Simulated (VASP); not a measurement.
# TiGaPd (P6_3/mmc) in VASP: notebook

Runs on TiGaPd. Level: r2SCAN+D4. Tasks: single point.

Program: VASP 6.6.1. These are calculated values, not measurements. Logs are shortened: lines on timing, memory, paths and dates and some standing lists are left out, and cuts for length are marked.

## Step 1: The cell of the first run

The structure is hexagonal, space group P6_3/mmc (No. 194). The conventional cell has a = 4.449 Å, b = 4.449 Å, c = 5.431 Å, α = 90.00°, β = 90.00°, γ = 120.00°. Within 3.6 Å of Ti (site symmetry -3m) lie 2 Ti at 2.72 Å and 6 Ga at 2.91 Å and 6 Pd at 2.91 Å. Ga (site symmetry -6m2) has 5 Pd at 2.57 to 2.72 Å and 6 Ti at 2.91 Å within 3.4 Å. Pd (site symmetry -6m2) has 5 Ga at 2.57 to 2.72 Å and 6 Ti at 2.91 Å within 3.4 Å.

## Step 2: Single point, r2SCAN+D4

The input, POSCAR:

```
TiGaPd
1.0
    4.4491282299      0.0000000000      0.0000000000
   -2.2245641099      3.8530580711      0.0000000000
    0.0000000000      0.0000000000      5.4306157713
Ti Ga Pd
2 2 2
Direct
    0.0000000000      0.0000000000      0.0000000000
    0.0000000000      0.0000000000      0.5000000000
    0.3333333333      0.6666666667      0.7500000000
    0.6666666667      0.3333333333      0.2500000000
    0.3333333333      0.6666666667      0.2500000000
    0.6666666667      0.3333333333      0.7500000000
```

The input, INCAR.step1:

```
SYSTEM = TiGaPd
  PREC = Accurate
  ENCUT = 520
  ISMEAR = 1
  SIGMA = 0.1
  LREAL = .False.
  LASPH = .True.
  NELM = 100
  NBANDS = 44
  GGA = PE
  ALGO = Normal
  EDIFF = 1E-4
  LWAVE = .True.
  LCHARG = .False.
```

The input, INCAR.step2:

```
SYSTEM = TiGaPd
  PREC = Accurate
  ENCUT = 520
  EDIFF = 1E-6
  ISMEAR = 1
  SIGMA = 0.1
  LREAL = .False.
  LASPH = .True.
  NELM = 100
  ALGO = Normal
  ISIF = 2
  LWAVE = .False.
  LCHARG = .False.
  METAGGA = R2SCAN
  LMIXTAU = .True.
  IVDW = 13
  VDW_S6 = 1.0
  VDW_S8 = 0.6018749
  VDW_A1 = 0.51559235
  VDW_A2 = 5.77342911
  NBANDS = 44
  ISTART = 1
```

The input, KPOINTS:

```
regular mesh
0
Gamma
  6 6 5
  0 0 0
```

Potentials or basis: VASP PAW PBE potentials, release 64 (Ti_sv, Ga_d, Pd).

Launch:

```sh
$ cat potpaw_PBE.64/Ti_sv/POTCAR potpaw_PBE.64/Ga_d/POTCAR potpaw_PBE.64/Pd/POTCAR > POTCAR
$ cp INCAR.step1 INCAR
$ mpirun -np 1 vasp_std > vasp.out
$ cp INCAR.step2 INCAR
$ mpirun -np 1 vasp_std > vasp.out
```

OUTCAR:

```text
SYSTEM = TiGaPd
   PREC = Accurate
   ENCUT = 520
   EDIFF = 1E-6
   ISMEAR = 1
   LREAL = .False.
   LASPH = .True.
   NELM = 100
   ISIF = 2
   METAGGA = R2SCAN
   IVDW = 13
   ISTART = 1

 ion  position               nearest neighbor table
   1  0.000  0.000  0.000-   2 2.72   2 2.72   4 2.91   5 2.91   6 2.91   3 2.91   3 2.91   5 2.91
                             4 2.91   6 2.91   4 2.91   6 2.91   3 2.91   5 2.91
   2  0.000  0.000  0.500-   1 2.72   1 2.72   4 2.91   5 2.91   6 2.91   3 2.91   3 2.91   5 2.91
                             4 2.91   6 2.91   4 2.91   6 2.91   3 2.91   5 2.91
   3  0.333  0.667  0.750-   6 2.57   6 2.57   6 2.57   5 2.72   5 2.72   1 2.91   2 2.91   2 2.91
                             1 2.91   2 2.91   1 2.91
   4  0.667  0.333  0.250-   5 2.57   5 2.57   5 2.57   6 2.72   6 2.72   1 2.91   2 2.91   1 2.91
                             2 2.91   1 2.91   2 2.91
   5  0.333  0.667  0.250-   4 2.57   4 2.57   4 2.57   3 2.72   3 2.72   1 2.91   2 2.91   2 2.91
                             1 2.91   2 2.91   1 2.91
   6  0.667  0.333  0.750-   3 2.57   3 2.57   3 2.57   4 2.72   4 2.72   1 2.91   2 2.91   1 2.91
                             2 2.91   1 2.91   2 2.91

  LATTYP: Found a hexagonal cell.
 ALAT       =     4.4491282299
 C/A-ratio  =     1.2206022148

  Lattice vectors:

 A1 = (   4.4491282299,   0.0000000000,   0.0000000000)
 A2 = (  -2.2245641099,   3.8530580711,   0.0000000000)
 A3 = (   0.0000000000,   0.0000000000,   5.4306157713)

Analysis of symmetry for initial positions (statically):
=====================================================================
 Subroutine PRICEL returns:
 Original cell was already a primitive cell.

 Routine SETGRP: Setting up the symmetry group for a
 hexagonal supercell.

 Subroutine GETGRP returns: Found 24 space group operations
 (whereof 12 operations were pure point group operations)
 out of a pool of 24 trial point group operations.

The static configuration has the point symmetry D_3d.
 The point group associated with its full space group is D_6h.

Analysis of symmetry for dynamics (positions and initial velocities):
=====================================================================
 Subroutine PRICEL returns:
 Original cell was already a primitive cell.

 Routine SETGRP: Setting up the symmetry group for a
 hexagonal supercell.

 Subroutine GETGRP returns: Found 24 space group operations
 (whereof 12 operations were pure point group operations)
 out of a pool of 24 trial point group operations.

The dynamic configuration has the point symmetry D_3d.
 The point group associated with its full space group is D_6h.

 Subroutine INISYM returns: Found 24 space group operations
 (whereof 12 operations are pure point group operations),
 and found     1 'primitive' translations

----------------------------------------------------------------------------------------

                                     Primitive cell

  volume of cell :      93.0957

  direct lattice vectors                    reciprocal lattice vectors
     4.449128230  0.000000000  0.000000000     0.224763133  0.129767055  0.000000000
    -2.224564110  3.853058071  0.000000000     0.000000000  0.259534111  0.000000000
     0.000000000  0.000000000  5.430615771     0.000000000  0.000000000  0.184141181

  length of vectors
     4.449128230  4.449128227  5.430615771     0.259534111  0.259534111  0.184141181

  position of ions in fractional coordinates (direct lattice)
     0.000000000  0.000000000  0.000000000
     0.000000000  0.000000000  0.500000000
     0.333333333  0.666666667  0.750000000
     0.666666667  0.333333333  0.250000000
     0.333333333  0.666666667  0.250000000
     0.666666667  0.333333333  0.750000000

  ion indices of the primitive-cell ions
   primitive index   ion index
                 1           1
                 2           2
                 3           3
                 4           4
                 5           5
                 6           6

----------------------------------------------------------------------------------------

 KPOINTS: regular mesh

Automatic generation of k-mesh.
 Grid dimensions read from file:
 generate k-points for:    6    6    5

 Generating k-lattice:

  Cartesian coordinates                     Fractional coordinates (reciprocal lattice)
     0.037460522  0.021627843  0.000000000     0.166666667  0.000000000  0.000000000
     0.000000000  0.043255685  0.000000000     0.000000000  0.166666667  0.000000000
     0.000000000  0.000000000  0.036828236     0.000000000  0.000000000  0.200000000

  Length of vectors
     0.043255685  0.043255685  0.036828236

  Shift w.r.t. Gamma in fractional coordinates (k-lattice)
     0.000000000  0.000000000  0.000000000

 Subroutine IBZKPT returns following result:
 ===========================================

 Found     21 irreducible k-points:

 Following reciprocal coordinates:
            Coordinates               Weight
  0.000000  0.000000  0.000000      1.000000
  0.166667  0.000000  0.000000      6.000000
  0.333333  0.000000  0.000000      6.000000
  0.500000 -0.000000  0.000000      3.000000
  0.166667  0.166667  0.000000      6.000000
  0.333333  0.166667  0.000000     12.000000
[... 13 lines left out ...]
  0.333333  0.166667  0.400000     24.000000
  0.333333  0.333333  0.400000      4.000000
   k-points           NKPTS =     21   k-points in BZ     NKDIM =     21   number of bands    NBANDS=     44
   number of dos      NEDOS =    301   number of ions     NIONS =      6
   total plane-waves  NPLWV =  51840
   dimension x,y,z NGX =    36 NGY =   36 NGZ =   40
   dimension x,y,z NGXF=    72 NGYF=   72 NGZF=   80
   ions per type =               2   2   2
   NGX,Y,Z   is equivalent  to a cutoff of  13.45, 13.45, 12.25 a.u.
   NGXF,Y,Z  is equivalent  to a cutoff of  26.90, 26.90, 24.49 a.u.
 SYSTEM =  TiGaPd
   PREC   = accura    normal or accurate (medium, high low for compatibility)
   ISTART =      1    job   : 0-new  1-cont  2-samecut
   ICHARG =      0    charge: 1-file 2-atom 10-const
   ISPIN  =      1    spin polarized calculation?
   LNONCOLLINEAR =      F non collinear calculations
   LSORBIT =      F    spin-orbit coupling
   LASPH  =      T    aspherical Exc in radial PAW
   ENCUT  =  520.0 eV  38.22 Ry    6.18 a.u.   8.27  8.27 10.10*2*pi/ulx,y,z
   NELM   =    100;   NELMIN=  2; NELMDL=  0     # of ELM steps
   EDIFF  = 0.1E-05   stopping-criterion for ELM
   LREAL  =      F    real-space projection
   EDIFFG = 0.1E-04   stopping-criterion for IOM
   NSW    =      0    number of steps for IOM
   IBRION =     -1    ionic relax: 0-MD 1-quasi-New 2-CG
   NFREE  =      0    steps in history (QN), initial steepest desc. (CG)
   ISIF   =      2    stress and relaxation
   ISYM   =      2    0-nonsym 1-usesym 2-fastsym
   POTIM  = 0.5000    time-step for ionic-motion
   TEBEG  =    0.0;   TEEND  =   0.0 temperature during run
   PSTRESS=    0.0 pullay stress
   NELECT =      70.0000    total number of electrons
   NUPDOWN=      -1.0000    fix difference up-down
   EMIN   =  10.00;   EMAX   =-10.00  energy-range for DOS
   EFERMI =   0.00;   METHOD = LEGACY
   ISMEAR =     1;   SIGMA  =   0.10  broadening in eV -4-tet -1-fermi 0-gaus
   EFERMI_NEDOS =   21; number of points for ismear=-14 and -15
   IALGO  =     38    algorithm
   IMIX   =      4    mixing-type and parameters
     AMIX     =   0.40;   BMIX     =  1.00
     AMIX_MAG =   1.60;   BMIX_MAG =  1.00
  volume/ion in A,a.u.               =      15.52       104.71
  Fermi-wavevector in a.u.,A,eV,Ry     =   1.488667  2.813173 30.152285  2.216130
  Thomas-Fermi vector in A             =   2.601673
   LORBIT       =      0    0 simple, 1 ext, 2 COOP (PROOUT), +10 PAW based schemes
   METAGGA = R2SCAN    functional components
   LHFCALC =     F    Hartree Fock is set to
   AEXX    =    0.0000 exact exchange contribution
   IVDW    =    13    specifies the selected vdW correction
   LEPSILON=     F    determine dielectric tensor
   LRPA    =     F    only Hartree local field effects (RPA)
 non-spin polarized calculation
 Methfessel and Paxton  Order N= 1 SIGMA  =   0.10
  energy-cutoff  :      520.00
  volume of cell :       93.10
 maximum number of plane-waves:      2520
 NGX is ok and might be reduce to    36
   NGX = 17   NGY = 17   NGZ = 21

 number of electron      70.0000033 magnetization

 Free energy of the ion-electron system (eV)
  ---------------------------------------------------
  ext. energy  EPLUGINS =         0.00000000
  ---------------------------------------------------
  free energy    TOTEN  =       -98.71680346 eV

  energy without entropy =      -98.71269970  energy(sigma->0) =      -98.71543554

 E-fermi :   9.0547     XC(G=0): -13.4454

 val. band max:        9.0480011506   @ k =   0.3333   0.0000   0.4000
 cond. band min:       9.0641819056   @ k =   0.0000   0.0000   0.4000
 fundamental gap:      0.0161807550
 Fermi energy:         9.0546892302

 k-point     1 :       0.0000    0.0000    0.0000
  band No.  band energies     occupation
      1     -50.5994      2.00000
      2     -50.5087      2.00000
      3     -25.9270      2.00000
      4     -25.9041      2.00000
      5     -25.9040      2.00000
      6     -25.8241      2.00000
[... 36 lines left out ...]
     43      13.1997      0.00000
     44      13.1997      0.00000

 k-point     2 :       0.1667    0.0000    0.0000
  band No.  band energies     occupation
      1     -50.5993      2.00000
      2     -50.5086      2.00000
      3     -25.9265      2.00000
      4     -25.9059      2.00000
      5     -25.9042      2.00000
      6     -25.8251      2.00000
[... 36 lines left out ...]
     43      12.4110      0.00000
     44      12.9347      0.00000

 k-point     3 :       0.3333    0.0000    0.0000
  band No.  band energies     occupation
      1     -50.5990      2.00000
      2     -50.5086      2.00000
      3     -25.9254      2.00000
      4     -25.9096      2.00000
      5     -25.9046      2.00000
      6     -25.8270      2.00000
[... 36 lines left out ...]
     43      11.9942      0.00000
     44      12.3071      0.00000

 k-point     4 :       0.5000   -0.0000    0.0000
  band No.  band energies     occupation
      1     -50.5989      2.00000
      2     -50.5086      2.00000
      3     -25.9248      2.00000
      4     -25.9115      2.00000
      5     -25.9048      2.00000
      6     -25.8280      2.00000
[... 741 lines left out ...]
     43      12.0131      0.00000
     44      12.0554      0.00000

 k-point    20 :       0.3333    0.1667    0.4000
  band No.  band energies     occupation
      1     -50.5680      2.00000
      2     -50.5400      2.00000
      3     -25.8819      2.00000
      4     -25.8785      2.00000
      5     -25.8563      2.00000
      6     -25.8539      2.00000
[... 36 lines left out ...]
     43      11.7342      0.00000
     44      12.0405      0.00000

 k-point    21 :       0.3333    0.3333    0.4000
  band No.  band energies     occupation
      1     -50.5679      2.00000
      2     -50.5400      2.00000
      3     -25.8807      2.00000
      4     -25.8807      2.00000
      5     -25.8555      2.00000
      6     -25.8555      2.00000
[... 36 lines left out ...]
     43      11.4822      0.00000
     44      11.4822      0.00000

------------------------ aborting loop because EDIFF is reached ----------------------------------------

  DFT-D4 for vdW energy calculation

  Edisp (eV):   -0.81481

  FORCE on cell =-STRESS in cart. coord.  units (eV):
  Direction    XX          YY          ZZ          XY          YZ          ZX
  --------------------------------------------------------------------------------------
  -------------------------------------------------------------------------------------
  Total      -2.91997    -2.91997    -3.08222    -0.00000     0.00000     0.00000
  in kB     -50.25272   -50.25272   -53.04503    -0.00000     0.00000     0.00000
  external pressure =      -51.18 kB  Pullay stress =        0.00 kB

 VOLUME and BASIS-vectors are now :
 -----------------------------------------------------------------------------
  energy-cutoff  :      520.00
  volume of cell :       93.10
      direct lattice vectors                 reciprocal lattice vectors
     4.449128230  0.000000000  0.000000000     0.224763133  0.129767055  0.000000000
    -2.224564110  3.853058071  0.000000000     0.000000000  0.259534111  0.000000000
     0.000000000  0.000000000  5.430615771     0.000000000  0.000000000  0.184141181

 POSITION                                       TOTAL-FORCE (eV/Angst)
 -----------------------------------------------------------------------------------
      0.00000      0.00000      0.00000         0.000000     -0.000000      0.000000
      0.00000      0.00000      2.71531         0.000000     -0.000000      0.000000
      0.00000      2.56871      4.07296         0.000000     -0.000000     -0.000000
      2.22456      1.28435      1.35765        -0.000000      0.000000      0.000000
      0.00000      2.56871      1.35765         0.000000     -0.000000     -0.000000
      2.22456      1.28435      4.07296        -0.000000      0.000000     -0.000000
 -----------------------------------------------------------------------------------
    total drift:                               -0.000000      0.000000     -0.000000

  FREE ENERGIE OF THE ION-ELECTRON SYSTEM (eV)
  ---------------------------------------------------
  free  energy   TOTEN  =       -99.5316091364 eV

  energy  without entropy=      -99.5275053816  energy(sigma->0) =      -99.53024122
```

It took 11 min on 1 thread of Oxide Virtual Turin-like, shared host; peak memory 0.24 GiB.

Results:

| Property | Result |
| --- | --- |
| Free energy | -99.5316 eV |
| Pressure | -5.1 GPa |
| Band gap on the k mesh | zero (band 35 reaches 9.56 eV, above the bottom of band 36 at 8.42 eV) |
| Dispersion energy per atom | -0.136 eV |

Caveat: the PAW data sets were made with another functional, which shifts forces and pressure a little; pairwise dispersion overbinds metals, which lowers pressure and volume.

[end of part 1 of 2]
